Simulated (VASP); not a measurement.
# TeRh (P6_3mc) in VASP: single point with PBEsol

Aim: the single point of TeRh with PBEsol.

Everything below comes from runs of VASP 6.6.1. Logs are shortened: lines on timing, memory, paths and dates and some standing lists are left out, and cuts for length are marked.

### Step 1. The cell of the first run

The structure is hexagonal, space group P6_3mc (No. 186). Conventional cell: a = 3.990 Å, b = 3.990 Å, c = 5.660 Å, α = 90.00°, β = 90.00°, γ = 120.00°. Within 3.5 Å of Te (site symmetry 3m) lie 6 Rh at 2.69 to 2.72 Å. Rh (site symmetry 3m) has 6 Te at 2.69 to 2.72 Å and 2 Rh at 2.83 Å within 3.5 Å.

### Step 2. Single point, PBEsol (all Te atoms moved +0.025 Å, as atom 1 along Cartesian [0 0 1])

INCAR reads:

```
PREC     = Accurate       # precision mode
ENCUT    = 520            # plane-wave cutoff, eV
EDIFF    = 1E-6           # SCF threshold, eV
ISMEAR   = 0              # smearing method
SIGMA    = 0.15           # smearing width, eV
LREAL    = False          # projectors in reciprocal space
LASPH    = True           # aspherical terms in the spheres
NELM     = 80             # most SCF steps
ALGO     = Normal         # electronic algorithm
ISIF     = 2              # what is computed and relaxed
LWAVE    = False          # write WAVECAR
LCHARG   = False          # write CHGCAR
GGA      = PS             # functional
NBANDS   = 29             # bands
```

KPOINTS reads:

```
regular mesh
0
Gamma
  12 12 8
```

POSCAR reads:

```
TeRh
1.0
    3.9899994106      0.0000000000      0.0000000000
   -1.9949997053      3.4554408507      0.0000000000
    0.0000000000      0.0000000000      5.6600000000
Te Rh
2 2
Direct
    0.3333333333      0.6666666667      0.2544169611
    0.6666666667      0.3333333333      0.7544169611
    0.0000000000      0.0000000000      0.0000000000
    0.0000000000      0.0000000000      0.5000000000
```

Potentials or basis: VASP PAW PBE potentials, release 64 (Te, Rh_pv).

Launch:

```console
$ cat potpaw_PBE.64/Te/POTCAR potpaw_PBE.64/Rh_pv/POTCAR > POTCAR
$ mpirun -np 1 vasp_std > vasp.out
```

OUTCAR:

```text
PREC = Accurate
   ENCUT = 520
   EDIFF = 1E-6
   ISMEAR = 0
   LREAL = False
   LASPH = True
   NELM = 80
   ISIF = 2
   GGA = PS

 ion  position               nearest neighbor table
   1  0.333  0.667  0.254-   4 2.69   4 2.69   4 2.69   3 2.72   3 2.72   3 2.72   2 3.65   2 3.65
                             2 3.65   2 3.65   2 3.65   2 3.65
   2  0.667  0.333  0.754-   3 2.69   3 2.69   3 2.69   4 2.72   4 2.72   4 2.72   1 3.65   1 3.65
                             1 3.65   1 3.65   1 3.65   1 3.65
   3  0.000  0.000  0.000-   2 2.69   2 2.69   2 2.69   1 2.72   1 2.72   1 2.72   4 2.83   4 2.83

   4  0.000  0.000  0.500-   1 2.69   1 2.69   1 2.69   2 2.72   2 2.72   2 2.72   3 2.83   3 2.83

  LATTYP: Found a hexagonal cell.
 ALAT       =     3.9899994106
 C/A-ratio  =     1.4185465755

  Lattice vectors:

 A1 = (   3.9899994106,   0.0000000000,   0.0000000000)
 A2 = (  -1.9949997053,   3.4554408507,   0.0000000000)
 A3 = (   0.0000000000,   0.0000000000,   5.6600000000)

Analysis of symmetry for initial positions (statically):
=====================================================================
 Subroutine PRICEL returns:
 Original cell was already a primitive cell.

 Routine SETGRP: Setting up the symmetry group for a
 hexagonal supercell.

 Subroutine GETGRP returns: Found 12 space group operations
 (whereof  6 operations were pure point group operations)
 out of a pool of 24 trial point group operations.

The static configuration has the point symmetry C_3v.
 The point group associated with its full space group is C_6v.

Analysis of symmetry for dynamics (positions and initial velocities):
=====================================================================
 Subroutine PRICEL returns:
 Original cell was already a primitive cell.

 Routine SETGRP: Setting up the symmetry group for a
 hexagonal supercell.

 Subroutine GETGRP returns: Found 12 space group operations
 (whereof  6 operations were pure point group operations)
 out of a pool of 24 trial point group operations.

The dynamic configuration has the point symmetry C_3v.
 The point group associated with its full space group is C_6v.

 Subroutine INISYM returns: Found 12 space group operations
 (whereof  6 operations are pure point group operations),
 and found     1 'primitive' translations

----------------------------------------------------------------------------------------

                                     Primitive cell

  volume of cell :      78.0356

  direct lattice vectors                    reciprocal lattice vectors
     3.989999411  0.000000000  0.000000000     0.250626603  0.144699337  0.000000000
    -1.994999705  3.455440851  0.000000000     0.000000000  0.289398674  0.000000000
     0.000000000  0.000000000  5.660000000     0.000000000  0.000000000  0.176678445

  length of vectors
     3.989999411  3.989999411  5.660000000     0.289398674  0.289398674  0.176678445

  position of ions in fractional coordinates (direct lattice)
     0.333333333  0.666666667  0.254416961
     0.666666667  0.333333333  0.754416961
     0.000000000  0.000000000  0.000000000
     0.000000000  0.000000000  0.500000000

  ion indices of the primitive-cell ions
   primitive index   ion index
                 1           1
                 2           2
                 3           3
                 4           4

----------------------------------------------------------------------------------------

 KPOINTS: regular mesh

Automatic generation of k-mesh.
 Grid dimensions read from file:
 generate k-points for:   12   12    8

 Generating k-lattice:

  Cartesian coordinates                     Fractional coordinates (reciprocal lattice)
     0.020885550  0.012058278  0.000000000     0.083333333  0.000000000  0.000000000
     0.000000000  0.024116556  0.000000000     0.000000000  0.083333333  0.000000000
     0.000000000  0.000000000  0.022084806     0.000000000  0.000000000  0.125000000

  Length of vectors
     0.024116556  0.024116556  0.022084806

  Shift w.r.t. Gamma in fractional coordinates (k-lattice)
     0.000000000  0.000000000  0.000000000

 Subroutine IBZKPT returns following result:
 ===========================================

 Found     95 irreducible k-points:

 Following reciprocal coordinates:
            Coordinates               Weight
  0.000000  0.000000  0.000000      1.000000
  0.083333  0.000000  0.000000      6.000000
  0.166667  0.000000  0.000000      6.000000
  0.250000  0.000000  0.000000      6.000000
  0.333333 -0.000000  0.000000      6.000000
  0.416667  0.000000  0.000000      6.000000
[... 16 lines left out ...]
  0.250000  0.000000  0.125000     12.000000
  0.333333 -0.000000  0.125000     12.000000
 [... further k-points ...]
   k-points           NKPTS =     95   k-points in BZ     NKDIM =     95   number of bands    NBANDS=     29
   number of dos      NEDOS =    301   number of ions     NIONS =      4
   total plane-waves  NPLWV =  37800
   dimension x,y,z NGX =    30 NGY =   30 NGZ =   42
   dimension x,y,z NGXF=    60 NGYF=   60 NGZF=   84
   ions per type =               2   2
   NGX,Y,Z   is equivalent  to a cutoff of  12.50, 12.50, 12.34 a.u.
   NGXF,Y,Z  is equivalent  to a cutoff of  25.00, 25.00, 24.67 a.u.
 SYSTEM =  unknown system
   PREC   = accura    normal or accurate (medium, high low for compatibility)
   ISTART =      0    job   : 0-new  1-cont  2-samecut
   ICHARG =      2    charge: 1-file 2-atom 10-const
   ISPIN  =      1    spin polarized calculation?
   LNONCOLLINEAR =      F non collinear calculations
   LSORBIT =      F    spin-orbit coupling
   LASPH  =      T    aspherical Exc in radial PAW
   ENCUT  =  520.0 eV  38.22 Ry    6.18 a.u.   7.42  7.42 10.52*2*pi/ulx,y,z
   NELM   =     80;   NELMIN=  2; NELMDL= -5     # of ELM steps
   EDIFF  = 0.1E-05   stopping-criterion for ELM
   LREAL  =      F    real-space projection
   EDIFFG = 0.1E-04   stopping-criterion for IOM
   NSW    =      0    number of steps for IOM
   IBRION =     -1    ionic relax: 0-MD 1-quasi-New 2-CG
   NFREE  =      0    steps in history (QN), initial steepest desc. (CG)
   ISIF   =      2    stress and relaxation
   ISYM   =      2    0-nonsym 1-usesym 2-fastsym
   POTIM  = 0.5000    time-step for ionic-motion
   TEBEG  =    0.0;   TEEND  =   0.0 temperature during run
   PSTRESS=    0.0 pullay stress
   NELECT =      42.0000    total number of electrons
   NUPDOWN=      -1.0000    fix difference up-down
   EMIN   =  10.00;   EMAX   =-10.00  energy-range for DOS
   EFERMI =   0.00;   METHOD = LEGACY
   ISMEAR =     0;   SIGMA  =   0.15  broadening in eV -4-tet -1-fermi 0-gaus
   EFERMI_NEDOS =   21; number of points for ismear=-14 and -15
   IALGO  =     38    algorithm
   IMIX   =      4    mixing-type and parameters
     AMIX     =   0.40;   BMIX     =  1.00
     AMIX_MAG =   1.60;   BMIX_MAG =  1.00
  volume/ion in A,a.u.               =      19.51       131.65
  Fermi-wavevector in a.u.,A,eV,Ry     =   1.331661  2.516474 24.127498  1.773321
  Thomas-Fermi vector in A             =   2.460655
   LORBIT       =      0    0 simple, 1 ext, 2 COOP (PROOUT), +10 PAW based schemes
   GGA     = PS    functional components
   LHFCALC =     F    Hartree Fock is set to
   AEXX    =    0.0000 exact exchange contribution
   IVDW    =     0    specifies the selected vdW correction
   LEPSILON=     F    determine dielectric tensor
   LRPA    =     F    only Hartree local field effects (RPA)
 non-spin polarized calculation
 Gauss-broadening in eV      SIGMA  =   0.15
  energy-cutoff  :      520.00
  volume of cell :       78.04
 maximum number of plane-waves:      2124
 NGX is ok and might be reduce to    30
   NGX = 15   NGY = 15   NGZ = 21

 number of electron      42.0000023 magnetization

 Free energy of the ion-electron system (eV)
  ---------------------------------------------------
  ext. energy  EPLUGINS =         0.00000000
  ---------------------------------------------------
  free energy    TOTEN  =       -24.65305111 eV

  energy without entropy =      -24.62194515  energy(sigma->0) =      -24.63749813

 E-fermi :  10.4431     XC(G=0): -11.8336

 val. band max:       10.4244115174   @ k =   0.4167   0.0833   0.1250
 cond. band min:      10.4443377366   @ k =   0.2500   0.0833   0.0000
 fundamental gap:      0.0199262192
 Fermi energy:        10.4431033739

 k-point     1 :       0.0000    0.0000    0.0000
  band No.  band energies     occupation
      1     -35.9916      2.00000
      2     -35.8019      2.00000
      3     -35.8019      2.00000
      4     -35.7766      2.00000
      5     -35.7766      2.00000
      6     -35.7458      2.00000
[... 21 lines left out ...]
     28      15.8465      0.00000
     29      19.2943      0.00000

 k-point     2 :       0.0833    0.0000    0.0000
  band No.  band energies     occupation
      1     -35.9915      2.00000
      2     -35.8025      2.00000
      3     -35.8021      2.00000
      4     -35.7771      2.00000
      5     -35.7767      2.00000
      6     -35.7457      2.00000
[... 21 lines left out ...]
     28      16.2853      0.00000
     29      18.4015      0.00000

 k-point     3 :       0.1667    0.0000    0.0000
  band No.  band energies     occupation
      1     -35.9911      2.00000
      2     -35.8043      2.00000
      3     -35.8025      2.00000
      4     -35.7784      2.00000
      5     -35.7769      2.00000
      6     -35.7455      2.00000
[... 21 lines left out ...]
     28      17.1133      0.00000
     29      17.2672      0.00000

 k-point     4 :       0.2500    0.0000    0.0000
  band No.  band energies     occupation
      1     -35.9905      2.00000
      2     -35.8066      2.00000
      3     -35.8031      2.00000
      4     -35.7801      2.00000
      5     -35.7772      2.00000
      6     -35.7452      2.00000
[... 597 lines left out ...]
     28      17.2945      0.00000
     29      17.4199      0.00000

 k-point    23 :       0.2500    0.0000    0.1250
  band No.  band energies     occupation
      1     -35.9813      2.00000
      2     -35.8056      2.00000
      3     -35.8022      2.00000
      4     -35.7811      2.00000
      5     -35.7782      2.00000
      6     -35.7547      2.00000
[... 21 lines left out ...]
     28      17.1366      0.00000
     29      17.6243      0.00000

 k-point    24 :       0.3333   -0.0000    0.1250
  band No.  band energies     occupation
      1     -35.9807      2.00000
      2     -35.8080      2.00000
      3     -35.8028      2.00000
      4     -35.7829      2.00000
      5     -35.7785      2.00000
      6     -35.7544      2.00000
[... 21 lines left out ...]
     28      17.0495      0.00000
     29      18.2878      0.00000

 [... further k-points ...]

------------------------ aborting loop because EDIFF is reached ----------------------------------------

  FORCE on cell =-STRESS in cart. coord.  units (eV):
  Direction    XX          YY          ZZ          XY          YZ          ZX
  --------------------------------------------------------------------------------------
  -------------------------------------------------------------------------------------
  Total        0.1813358      0.1813358     -0.6668158      0.0000000      0.0000000      0.0000000
  in kB        3.7230710      3.7230710    -13.6906404      0.0000000      0.0000000      0.0000000
  external PRESSURE =      -2.0814995 kB  Pullay stress =       0.0000000 kB

 VOLUME and BASIS-vectors are now :
 -----------------------------------------------------------------------------
  energy-cutoff  :      520.00
  volume of cell :       78.04
      direct lattice vectors                 reciprocal lattice vectors
     3.989999411  0.000000000  0.000000000     0.250626603  0.144699337  0.000000000
    -1.994999705  3.455440851  0.000000000     0.000000000  0.289398674  0.000000000
     0.000000000  0.000000000  5.660000000     0.000000000  0.000000000  0.176678445

 POSITION                                       TOTAL-FORCE (eV/Angst)
 -----------------------------------------------------------------------------------
     -0.00000      2.30363      1.44000         0.000000      0.000000     -0.087505
      1.99500      1.15181      4.27000         0.000000      0.000000     -0.087505
      0.00000      0.00000      0.00000        -0.000000     -0.000000      0.087505
      0.00000      0.00000      2.83000        -0.000000      0.000000      0.087505
 -----------------------------------------------------------------------------------
    total drift:                                0.000000      0.000000      0.000019

  FREE ENERGIE OF THE ION-ELECTRON SYSTEM (eV)
  ---------------------------------------------------
  free  energy   TOTEN  =       -24.6530511117 eV

  energy  without entropy=      -24.6219451534  energy(sigma->0) =      -24.63749813
```

Wall time 3.2 min (1 thread of Intel Xeon Platinum 8375C at 2.90GHz (Ice Lake), shared host); peak memory 0.31 GiB.

What came out:

- Free energy: -24.6531 eV
- Pressure: -0.2 GPa
- Largest force: 0.088 eV/Å
- Band gap on the k mesh: zero (bands 21 and 22 overlap by 2.79 eV)

Forces in eV/Å, atoms in the order of the input:
```
Te   0.000  0.000 -0.088
Te   0.000  0.000 -0.088
Rh   0.000  0.000  0.088
Rh   0.000  0.000  0.088
```

Levels at points of the mesh, in eV from the Fermi level:
| k point | band 19 | band 20 | band 21 | band 22 | band 23 | band 24 |
| --- | --- | --- | --- | --- | --- | --- |
| (0.00, 0.00, 0.00) | -1.01 | -1.01 | 0.40 | 0.89 | 2.44 | 3.07 |
| (0.50, 0.00, 0.00) | -1.68 | -1.31 | -1.29 | -0.33 | 1.97 | 3.26 |
| (0.00, 0.00, 0.50) | -1.39 | -1.39 | 1.69 | 1.69 | 1.69 | 1.69 |
| (0.50, 0.00, 0.50) | -1.85 | -1.85 | 0.24 | 0.24 | 1.48 | 1.48 |

Caveat: the cell differs from its parent crystal (all Te atoms moved +0.025 Å, as atom 1 along Cartesian [0 0 1]); the PAW data sets were made with another functional, which shifts forces and pressure a little; spin-orbit coupling is left out, which moves the levels of the heavy elements.
